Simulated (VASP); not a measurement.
# Ir in VASP: single point with LDA

Aim: the single point of Ir with LDA.

Program: VASP 6.6.1. These are calculated values, not measurements. Logs are shortened: lines on timing, memory, paths and dates and some standing lists are left out, and cuts for length are marked.

### 1 The cell of the first run

The cell holds a slab with vacuum, 6 atoms: a = 2.709 Å, b = 3.831 Å, c = 23.578 Å, α = 90.00°, β = 90.00°, γ = 135.00°.

### 2 Single point, LDA

Contents of INCAR:

```
PREC     = Accurate       # precision mode
ENCUT    = 520            # plane-wave cutoff, eV
EDIFF    = 1E-6           # SCF threshold, eV
ISMEAR   = -1             # smearing method
SIGMA    = 0.05           # smearing width, eV
LREAL    = F              # projectors in reciprocal space
LASPH    = T              # aspherical terms in the spheres
NELM     = 100            # most SCF steps
ALGO     = Normal         # electronic algorithm
ISIF     = 2              # what is computed and relaxed
LWAVE    = F              # write WAVECAR
LCHARG   = T              # write CHGCAR
GGA      = CA             # functional
LELF     = T              # ELF
LVHAR    = T            
NBANDS   = 36             # bands
```

Contents of KPOINTS:

```
regular mesh
0
Gamma
  20 20 1
```

Contents of POSCAR:

```
Ir
1.0
    2.7090675001      0.0000000000      0.0000000000
   -2.7090675001      2.7090675001      0.0000000000
    0.0000000000      0.0000000000     23.5780000000
Ir
6
Direct
    1.0000000000      1.0000000000      0.7026687621
    1.0000000000      0.5000000000      0.6241728293
    1.0000000000      1.0000000000      0.5406226140
    1.0000000000      0.5000000000      0.4593773860
    1.0000000000      1.0000000000      0.3758271707
    1.0000000000      0.5000000000      0.2973312379
```

Potentials or basis: VASP PAW LDA potentials, release 64 (Ir).

Launch:

```sh
$ cat potpaw_LDA.64/Ir/POTCAR > POTCAR
$ mpirun -np 1 vasp_std > vasp.out
```

OUTCAR:

```text
PREC = Accurate
   ENCUT = 520
   EDIFF = 1E-6
   ISMEAR = -1
   LREAL = F
   LASPH = T
   NELM = 100
   ISIF = 2
   GGA = CA

 ion  position               nearest neighbor table
   1  0.000  0.000  0.703-   2 2.66   2 2.66   2 2.66   2 2.66
   2  0.000  0.500  0.624-   1 2.66   1 2.66   1 2.66   1 2.66   3 2.75   3 2.75   3 2.75   3 2.75

   3  0.000  0.000  0.541-   4 2.71   4 2.71   4 2.71   4 2.71   2 2.75   2 2.75   2 2.75   2 2.75

   4  0.000  0.500  0.459-   3 2.71   3 2.71   3 2.71   3 2.71   5 2.75   5 2.75   5 2.75   5 2.75

   5  0.000  0.000  0.376-   6 2.66   6 2.66   6 2.66   6 2.66   4 2.75   4 2.75   4 2.75   4 2.75

   6  0.000  0.500  0.297-   5 2.66   5 2.66   5 2.66   5 2.66

  LATTYP: Found a simple tetragonal cell.
 ALAT       =     2.7090675001
 C/A-ratio  =     8.7033637955

  Lattice vectors:

 A1 = (   0.0000000000,   2.7090675001,   0.0000000000)
 A2 = (  -2.7090675001,   0.0000000000,   0.0000000000)
 A3 = (   0.0000000000,   0.0000000000,  23.5780000000)

Analysis of symmetry for initial positions (statically):
=====================================================================
 Subroutine PRICEL returns:
 Original cell was already a primitive cell.

 Routine SETGRP: Setting up the symmetry group for a
 simple tetragonal supercell.

 Subroutine GETGRP returns: Found 16 space group operations
 (whereof  8 operations were pure point group operations)
 out of a pool of 16 trial point group operations.

The static configuration has the point symmetry C_4v.
 The point group associated with its full space group is D_4h.

Analysis of symmetry for dynamics (positions and initial velocities):
=====================================================================
 Subroutine PRICEL returns:
 Original cell was already a primitive cell.

 Routine SETGRP: Setting up the symmetry group for a
 simple tetragonal supercell.

 Subroutine GETGRP returns: Found 16 space group operations
 (whereof  8 operations were pure point group operations)
 out of a pool of 16 trial point group operations.

The dynamic configuration has the point symmetry C_4v.
 The point group associated with its full space group is D_4h.

 Subroutine INISYM returns: Found 16 space group operations
 (whereof  8 operations are pure point group operations),
 and found     1 'primitive' translations

----------------------------------------------------------------------------------------

[... 102 lines left out ...]
   EDIFFG = 0.1E-04   stopping-criterion for IOM
   NSW    =      0    number of steps for IOM
   IBRION =     -1    ionic relax: 0-MD 1-quasi-New 2-CG
   NFREE  =      0    steps in history (QN), initial steepest desc. (CG)
   ISIF   =      2    stress and relaxation
   ISYM   =      2    0-nonsym 1-usesym 2-fastsym
   POTIM  = 0.5000    time-step for ionic-motion
   TEBEG  =    0.0;   TEEND  =   0.0 temperature during run
   PSTRESS=    0.0 pullay stress
   NELECT =      54.0000    total number of electrons
   NUPDOWN=      -1.0000    fix difference up-down
   EMIN   =  10.00;   EMAX   =-10.00  energy-range for DOS
   EFERMI =   0.00;   METHOD = LEGACY
   ISMEAR =    -1;   SIGMA  =   0.05  broadening in eV -4-tet -1-fermi 0-gaus
   EFERMI_NEDOS =   21; number of points for ismear=-14 and -15
   IALGO  =     38    algorithm
   IMIX   =      4    mixing-type and parameters
     AMIX     =   0.40;   BMIX     =  1.00
     AMIX_MAG =   1.60;   BMIX_MAG =  1.00
  volume/ion in A,a.u.               =      28.84       194.62
  Fermi-wavevector in a.u.,A,eV,Ry     =   1.110428  2.098405 16.776679  1.233051
  Thomas-Fermi vector in A             =   2.246980
   LORBIT       =      0    0 simple, 1 ext, 2 COOP (PROOUT), +10 PAW based schemes
   GGA     = CA    functional components
   LHFCALC =     F    Hartree Fock is set to
   AEXX    =    0.0000 exact exchange contribution
   IVDW    =     0    specifies the selected vdW correction
   LEPSILON=     F    determine dielectric tensor
   LRPA    =     F    only Hartree local field effects (RPA)
 non-spin polarized calculation
  energy-cutoff  :      520.00
  volume of cell :      173.04
 maximum number of plane-waves:      4703
   NGX = 11   NGY = 15   NGZ = 87

 number of electron      54.0000003 magnetization

 Free energy of the ion-electron system (eV)
  ---------------------------------------------------
  ext. energy  EPLUGINS =         0.00000000
  ---------------------------------------------------
  free energy    TOTEN  =       -58.76826558 eV

  energy without entropy =      -58.72064201  energy(sigma->0) =      -58.74445379

 E-fermi :   1.9684     XC(G=0):  -7.8784

 val. band max:        1.9624217913   @ k =   0.2500   0.2000   0.0000
 cond. band min:       1.9690878206   @ k =   0.0000   0.1500   0.0000
 fundamental gap:      0.0066660293
 Fermi energy:         1.9683934862

 k-point     1 :       0.0000    0.0000    0.0000
  band No.  band energies     occupation
      1      -8.6874      2.00000
      2      -7.7057      2.00000
      3      -6.3663      2.00000
      4      -5.7310      2.00000
      5      -5.1510      2.00000
      6      -5.1192      2.00000
[... 925 lines left out ...]
     35       4.4248      0.00000
     36       6.1398      0.00000

 [... further k-points ...]

------------------------ aborting loop because EDIFF is reached ----------------------------------------

  FORCE on cell =-STRESS in cart. coord.  units (eV):
  Direction    XX          YY          ZZ          XY          YZ          ZX
  --------------------------------------------------------------------------------------
  -------------------------------------------------------------------------------------
  Total       -7.2064699     -7.2064699     -5.5125833      0.0000000      0.0000000     -0.0000000
  in kB      -66.7246871    -66.7246871    -51.0409950      0.0000000      0.0000000     -0.0000000
  external PRESSURE =     -61.4967897 kB  Pullay stress =       0.0000000 kB

 VOLUME and BASIS-vectors are now :
 -----------------------------------------------------------------------------
  energy-cutoff  :      520.00
  volume of cell :      173.04
      direct lattice vectors                 reciprocal lattice vectors
     2.709067500  0.000000000  0.000000000     0.369130706  0.369130706  0.000000000
    -2.709067500  2.709067500  0.000000000     0.000000000  0.369130706  0.000000000
     0.000000000  0.000000000 23.578000000     0.000000000  0.000000000  0.042412418

 POSITION                                       TOTAL-FORCE (eV/Angst)
 -----------------------------------------------------------------------------------
      0.00000      0.00000     16.56752         0.000000      0.000000     -0.740482
     -1.35453      1.35453     14.71675        -0.000000      0.000000      0.105880
      0.00000      0.00000     12.74680        -0.000000     -0.000000      0.354946
     -1.35453      1.35453     10.83120        -0.000000     -0.000000     -0.354946
      0.00000      0.00000      8.86125        -0.000000     -0.000000     -0.105880
     -1.35453      1.35453      7.01048         0.000000     -0.000000      0.740482
 -----------------------------------------------------------------------------------
    total drift:                               -0.000000      0.000000     -0.000000

  FREE ENERGIE OF THE ION-ELECTRON SYSTEM (eV)
  ---------------------------------------------------
  free  energy   TOTEN  =       -58.7682655775 eV

  energy  without entropy=      -58.7206420111  energy(sigma->0) =      -58.74445379
```

stdout:

```text
POSCAR found type information on POSCAR Ir
 POSCAR found :  1 types and       6 ions
 scaLAPACK will be used
 LDA part: xc-table for (Slater(with rela. corr.)+CA(PZ))
 , standard interpolation
 POSCAR, INCAR and KPOINTS ok, starting setup
 FFT: planning ... GRIDC
 FFT: planning ... GRID_SOFT
 FFT: planning ... GRID
 WAVECAR not read
 entering main loop
```

Run time: 18 min. Hardware: 1 thread of AMD EPYC 7R43 (Zen 3), shared host; peak memory 0.41 GiB.

What came out:

```
Free energy            : -58.7683 eV
Largest force          : 0.740 eV/Å
Band gap on the k mesh : zero (band 27 reaches 3.55 eV, above the bottom of band 28 at 1.21 eV)
```

Forces in eV/Å, atoms in the order of the input:
```
Ir   0.000  0.000 -0.740
Ir   0.000  0.000  0.106
Ir   0.000  0.000  0.355
Ir   0.000  0.000 -0.355
Ir   0.000  0.000 -0.106
Ir   0.000  0.000  0.740
```

Levels at points of the mesh, in eV from the Fermi level:
```csv
k point,band 23,band 24,band 25,band 26,band 27,band 28,band 29,band 30,band 31,band 32
"(0.00, 0.00, 0.00)",-1.15,-0.95,-0.69,-0.63,-0.63,-0.23,0.46,0.58,0.58,0.87
"(0.50, 0.00, 0.00)",0.70,0.70,1.51,1.51,1.59,1.59,2.18,2.18,3.02,3.02
"(0.00, 0.50, 0.00)",-0.61,-0.61,-0.47,-0.47,0.36,0.36,0.85,0.85,1.17,1.17
```

Caveat: spin-orbit coupling is left out, which moves the levels of the heavy elements.
